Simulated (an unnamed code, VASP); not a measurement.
# Cross-check of Sn2OF2 (C2/m) between VASP and the unnamed code, part 2 of 2

Aim: how closely do two programs agree when they are given the same cell, functional and k mesh? The two relaxations start from unlike cells of this crystal (the structure described is the unnamed code's start), so only their ends are compared.

VASP 6.6.1 and the unnamed code.

So far: Starting point; VASP: relaxation of cell and atoms, LDA.

**3. The unnamed code: relaxation of cell and atoms, LDA**

Level of this step: the unnamed code beside VASP: Kohn-Sham DFT, plane waves, LDA (unnamed code).

The unnamed code runs on its default PAW (the set named soft_2) files.

Its own start cell and the same functional (in two slightly different forms), mesh and smearing now go to the unnamed code.

Input file input.yaml:

```yaml
crystal:
  lattice:
    - [4.6353889, -3.9789698, 0.0]
    - [4.6353889, 3.9789698, 0.0]
    - [-0.640901, 0.0, 5.0278788]
  atoms:
    - { symbol: Sn, position: [0.29356277, 0.70643723, 0.5] }
    - { symbol: Sn, position: [0.70643723, 0.29356277, 0.5] }
    - { symbol: Sn, position: [0.21415181, 0.21415181, 0.01382732] }
    - { symbol: Sn, position: [0.78584819, 0.78584819, 0.98617268] }
    - { symbol: O, position: [0.39207488, 0.39207488, 0.3038215] }
    - { symbol: O, position: [0.60792512, 0.60792512, 0.6961785] }
    - { symbol: F, position: [0.85571643, 0.49321848, 0.20176814] }
    - { symbol: F, position: [0.14428357, 0.50678152, 0.79823186] }
    - { symbol: F, position: [0.49321848, 0.85571643, 0.20176814] }
    - { symbol: F, position: [0.50678152, 0.14428357, 0.79823186] }
basis:
  ecutwfc: 420
  xc_grid: 2
hamiltonian:
  xc: lda
kpoints:
  mp_grid: { grid: [5, 5, 5] }
scf:
  occupations: { method: fermi_dirac, width: 0.01 }
  max_iter: 150
output:
  forces: true
  stress: true
relax:
  f_tol: 0.01
  max_steps: 60
  cell: {}
checkpoint:
  write: "../lda.run"
  compress: false
  write_wavefunctions: false
  write_every: 100000
```

Command:

```bash
dft run input.yaml --threads 1 --pin off --max-ram 2355MiB --backend cpu --events-out ev --progress --plain --runs-dir out
```

Numbers of over 12 decimals in the logs are rounded to 6 here.

The program printed:

```text
Engine: dft, x86_64-unknown-linux-gnu
Pseudopotentials: kind: paw
Pseudopotential: Sn, paw, valence charge 14, recommended cutoff 420 eV (normal), Sn.paw
Pseudopotential: O, paw, valence charge 6, recommended cutoff 420 eV (normal), O.paw
Pseudopotential: F, paw, valence charge 7, recommended cutoff 420 eV (normal), F.paw
Functional definition: SPW92
  exchange = slater_x
  correlation = pw_c
Crystal: 10 atoms, lattice volume = 185.469 Å³
Basis set: ecut = 420 eV, 3637 PW (Γ), exchange–correlation on 90×90×72 points (8 copies of the dense FFT grid, shifted against one another)
Bands: 58, of which v1, the nominal top of the filled ones, is band 48 counted from 1 (47 counted from 0)
Symmetry: 4 space group operations
Space group: C2/m (ITA 12), of the structure as read, at distance tolerance 5.7e-5 Å
k-points: 39 of 125
Non-local potential: Sn, projectors of the file, l = 0: 2, l = 1: 2, l = 2: 2, l = 3: 2
Non-local potential: O, projectors of the file, l = 0: 2, l = 1: 2, l = 2: 1
Non-local potential: F, projectors of the file, l = 0: 2, l = 1: 2, l = 2: 1
PAW form: soft (Blöchl's): semilocal exchange-correlation on the pseudo side does not see the compensation charge
PAW frozen core: Sn, regenerated for the run's functional, and the local potential with it (the file was generated under x = pbe(κ = 0.804, μ = 0.219515), c = pbe(β = 0.066725))
PAW frozen core: O, regenerated for the run's functional, and the local potential with it (the file was generated under x = pbe(κ = 0.804, μ = 0.219515), c = pbe(β = 0.066725))
PAW frozen core: F, regenerated for the run's functional, and the local potential with it (the file was generated under x = pbe(κ = 0.804, μ = 0.219515), c = pbe(β = 0.066725))
PAW one-centre angular grid: Sn, 590 points (default); XC on 64 Gauss nodes
PAW one-centre angular grid: O, 110 points (default); XC on 64 Gauss nodes
PAW one-centre angular grid: F, 110 points (default); XC on 64 Gauss nodes
Initial density: superposition of atomic densities (neutral atoms: chi_scale 0, normalization atom), corrected by the library's trained network
Initial wavefunctions: pseudopotential atomic-orbital guess
Functional: x = slater, c = lda
SCF iter   1: F=—  HF=-27806.114032 eV  |F-HF|=—  |Δ(HF+E_count)|=         —  Δρ=1.72e-2  dr2=4.30e-1  ethr=1.77e-3  ⟨swp⟩=6.1  Hψ=8715  notcnv=0  defer=1
preconditioner: auto → Resta (q_TF=auto, 2.445 Å⁻¹)  ε∞=3.3  [insulator: Δε(μ)=2.324 eV  Ē_g=17.718 eV  σ=0.010 eV  W_gap=1.00  n_scr=42 (ndim 8)  ℏωp=26.7 eV  f_vac=0.082  D(μ)=0.00/eV (n_scr^D=0)  ε∞_Penn≈3.3]
SCF iter   2: F=—  HF=-27806.010190 eV  |F-HF|=—  |Δ(HF+E_count)|=   1.04e-1  Δρ=6.43e-3  dr2=4.04e-2  ethr=4.48e-4  ⟨swp⟩=2.2  Hψ=4812  notcnv=0  defer=171
SCF iter   3: F=—  HF=-27805.999908 eV  |F-HF|=—  |Δ(HF+E_count)|=   1.03e-2  Δρ=1.91e-3  dr2=4.49e-3  ethr=4.21e-5  ⟨swp⟩=2.1  Hψ=3247  notcnv=0  defer=171
SCF iter   4: F=—  HF=-27805.998560 eV  |F-HF|=—  |Δ(HF+E_count)|=   1.35e-3  Δρ=6.80e-4  dr2=7.19e-4  ethr=4.67e-6  ⟨swp⟩=3.0  Hψ=3987  notcnv=0  defer=171
SCF iter   5: F=—  HF=-27805.998417 eV  |F-HF|=—  |Δ(HF+E_count)|=   1.43e-4  Δρ=2.23e-4  dr2=7.55e-5  ethr=7.49e-7  ⟨swp⟩=2.0  Hψ=3241  notcnv=0  defer=171
SCF iter   6: F=—  HF=-27805.998396 eV  |F-HF|=—  |Δ(HF+E_count)|=   2.11e-5  Δρ=4.82e-5  dr2=4.78e-6  ethr=7.86e-8  ⟨swp⟩=2.0  Hψ=2958  notcnv=0  defer=171
SCF iter   7: F=—  HF=-27805.998397 eV  |F-HF|=—  |Δ(HF+E_count)|=   1.00e-6  Δρ=1.32e-5  dr2=4.61e-7  ethr=4.98e-9  ⟨swp⟩=2.0  Hψ=3733  notcnv=0  defer=171
SCF iter   8: F=-27805.998397 eV  HF=-27805.998397 eV  |F-HF|=8.70e-9  |Δ(HF+E_count)|=   6.84e-8  Δρ=3.30e-6  dr2=2.90e-8  ethr=1.04e-10  ⟨swp⟩=5.0  Hψ=7784  notcnv=0
SCF 1 converged in 8 iterations: F = -27805.998397 eV  dr2 = 2.90e-8
  greatest PAW one-centre occupation: 0.995 electrons in one spin orbital (limit 2), on the Sn atom at site 3 (counted from 0), in its partial waves of l = 2
relax step   1: F+E_penalty+E_count = -27805.99839713 eV  Δ(F+E_penalty+E_count) = +0.000e0 eV  max|allowed force component| = 3.609e-1 eV/Å  Δτ_max = 0.0000 Å  P = -2.974 GPa  Ω = 185.469 Å³  (8 SCF iters, dr2 threshold 1.00e-7 eV, accepted)
[...]
relax step  11: F+E_penalty+E_count = -27806.13459658 eV  Δ(F+E_penalty+E_count) = +5.412e-6 eV  max|allowed force component| = 4.038e-3 eV/Å  Δτ_max = 0.0025 Å  P = +0.005 GPa  Ω = 170.140 Å³  energy of the carried Pulay correction = +7.748e-3 eV  (6 SCF iters, dr2 threshold 1.14e-8 eV, accepted)
[...]
relax step  12: F+E_penalty+E_count = -27806.12696055 eV  Δ(F+E_penalty+E_count) = +7.636e-3 eV  max|allowed force component| = 3.582e-3 eV/Å  Δτ_max = 0.0000 Å  P = -0.039 GPa  Ω = 170.140 Å³  stress off target by 6.51e-2 GPa  SCF on the basis re-selected at this cell (its energy is not comparable with the rows above)  (6 SCF iters)
[...]
relax step  13: F+E_penalty+E_count = -27806.12795340 eV  Δ(F+E_penalty+E_count) = -9.929e-4 eV  max|allowed force component| = 3.472e-3 eV/Å  Δτ_max = 0.0021 Å  P = -0.009 GPa  Ω = 169.913 Å³  energy of the carried Pulay correction = +9.384e-4 eV  (7 SCF iters, dr2 threshold 1.06e-8 eV, accepted)
[...]
relax step  14: F+E_penalty+E_count = -27806.12700368 eV  Δ(F+E_penalty+E_count) = +9.497e-4 eV  max|allowed force component| = 3.600e-3 eV/Å  Δτ_max = 0.0000 Å  P = -0.012 GPa  Ω = 169.913 Å³  stress off target by 2.00e-2 GPa  SCF on the basis re-selected at this cell (its energy is not comparable with the rows above)  (5 SCF iters)
basis re-selected at this cell: Δ(F+E_penalty+E_count) = +9.497e-4 eV, ΔP = -0.003 GPa vs the last step (what re-selecting the basis moved, of the pressure what is left beyond the Pulay correction that the steps carried, after the strain that the cell walked since its last selection, with what the two solves' SCF thresholds leave and, on support functions, any second-order correction that the steps lacked; it is no m [...]
SCF converged after 5 iterations
Free energy (F): -27806.127004 eV
Harris-Foulkes:  -27806.127004 eV  (|F-HF|=3.64e-11)
Internal energy: -27806.127004 eV  (E = F + TS)
E sigma→0 (E₀):  -27806.127004 eV
Fermi energy:    7.939360 eV
--- Per-component energies (eV) ---
  E_band       = -600.266222
  E_kinetic    = 1918.605080
  E_local      = -7242.178380  (includes V_loc(G=0)·N_el)
  E_nonlocal   = 291.237992
  E_hartree    = 3584.607133
  E_xc         = -1973.396404
  E_vxc        = -984.567158  (∫ρ·V_xc dr)
  E_paw        = -17018.357252  (= ΣΔE_a)
  E_vpaw       = -1752.591241  (= ΣTr[D̂ρ^β])
  E_aug_tail   = 0.013043  (compensation charges beyond the density's cutoff)
  E_ewald      = -7369.004658
  E_core_change = 2.346443  (= ΣΔE_core)
  E_smearing   = -0.000000  (= −TS)
  E_closure    = 0.000000  (closes the sum)
  Σ components = -27806.127004   (vs F -27806.127004, Δ=0.00e0)
--- Forces (eV/Å), atoms counted from 1 ---
  atom   1  Sn     0.00000000    -0.00359988     0.00000000
  atom   2  Sn    -0.00000000     0.00359988    -0.00000000
  atom   3  Sn     0.00040993     0.00000000     0.00060281
  atom   4  Sn    -0.00040993    -0.00000000    -0.00060281
  atom   5  O     -0.00100866    -0.00000000    -0.00010404
  atom   6  O      0.00100866     0.00000000     0.00010404
  atom   7  F     -0.00261445    -0.00076565     0.00295854
  atom   8  F      0.00261445     0.00076565    -0.00295854
  atom   9  F     -0.00261445     0.00076565     0.00295854
  atom  10  F      0.00261445    -0.00076565    -0.00295854
  max |Σ_I F_I| component: 0.00e0 eV/Å
--- Stress (GPa, compression-positive) ---
       -0.019889      -0.000000      -0.001338
       -0.000000      -0.012138      -0.000000
       -0.001338      -0.000000      -0.002780
  P = ⅓ Tr σ = -0.0116 GPa (-0.116 kbar)
--- Relaxed structure (11 steps of the walk, 11 accepted, 3 SCFs on fresh bases) ---
  F+E_penalty+E_count = -27806.12700368 eV   max|allowed force component| = 3.600e-3 eV/Å   (the final SCF, on the basis selected at the relaxed cell)
  cell:  # Å, volume = 169.9134 Å³
    - [4.490459, -3.797384, -0.037944]
    - [4.490459, 3.797384, -0.037944]
    - [-0.662020, 0.0, 4.987807]
  atoms:
    - { symbol: Sn, position: [0.284719, 0.715281, 0.5] }
    - { symbol: Sn, position: [0.715281, 0.284719, 0.5] }
    - { symbol: Sn, position: [0.206328, 0.206328, 0.010399] }
    - { symbol: Sn, position: [0.793672, 0.793672, 0.989601] }
    - { symbol: O, position: [0.389153, 0.389153, 0.303509] }
    - { symbol: O, position: [0.610847, 0.610847, 0.696491] }
    - { symbol: F, position: [0.866769, 0.485676, 0.204078] }
    - { symbol: F, position: [0.133231, 0.514324, 0.795922] }
    - { symbol: F, position: [0.485676, 0.866769, 0.204078] }
    - { symbol: F, position: [0.514324, 0.133231, 0.795922] }
```

Run time: 2.2 min. Hardware: 1 thread of Intel Xeon 6975P-C (Granite Rapids), shared host; peak memory 0.66 GiB.

**4. Side by side**

Known differences besides the potentials themselves: the cutoff is 420 eV in the unnamed code and 600 eV in VASP; VASP's log shows a relativistic correction to its local exchange, the unnamed code's none; the unnamed code adds a Pulay correction to the stress that steers its cell, VASP none. Total energies have different zeros and are not compared.

Compared:

```
                                         quantity  unnamed   VASP  difference
                                      volume (Å³)  169.91  168.64     +0.75 %
edge a after relaxation, in the typed setting (Å)   5.881   5.862     +0.33 %
edge c after relaxation, in the typed setting (Å)   5.032   5.031     +0.01 %
```

**5. Outcome**

| Item | Value |
| --- | --- |
| difference in volume (relaxation of cell and atoms, LDA) | 0.75 % |

In words: The difference in volume is 0.75 % (relaxation of cell and atoms, LDA), within the 1.2 % picked in this series as the mark of a large difference, as far as the stopping tolerances let one tell. Such differences can come from data sets, numerical settings and the points named under the comparisons, not from the functional's error against experiment.

[Lines on the potential files, build, host, timing and source positions are cut from VASP's logs without a mark.]

[Logs are printed without paths, hosts, clocks, repeated set-up lines and the standing remarks that a program may print on its own settings, such as how far it seeks lower states.]

[Hosts, paths, dates, database ids (printed as entryN), source tags and the programs' standing remarks are cut or masked in the printed files.]

[VASP runs that did not converge can be left out without a line of their own.]
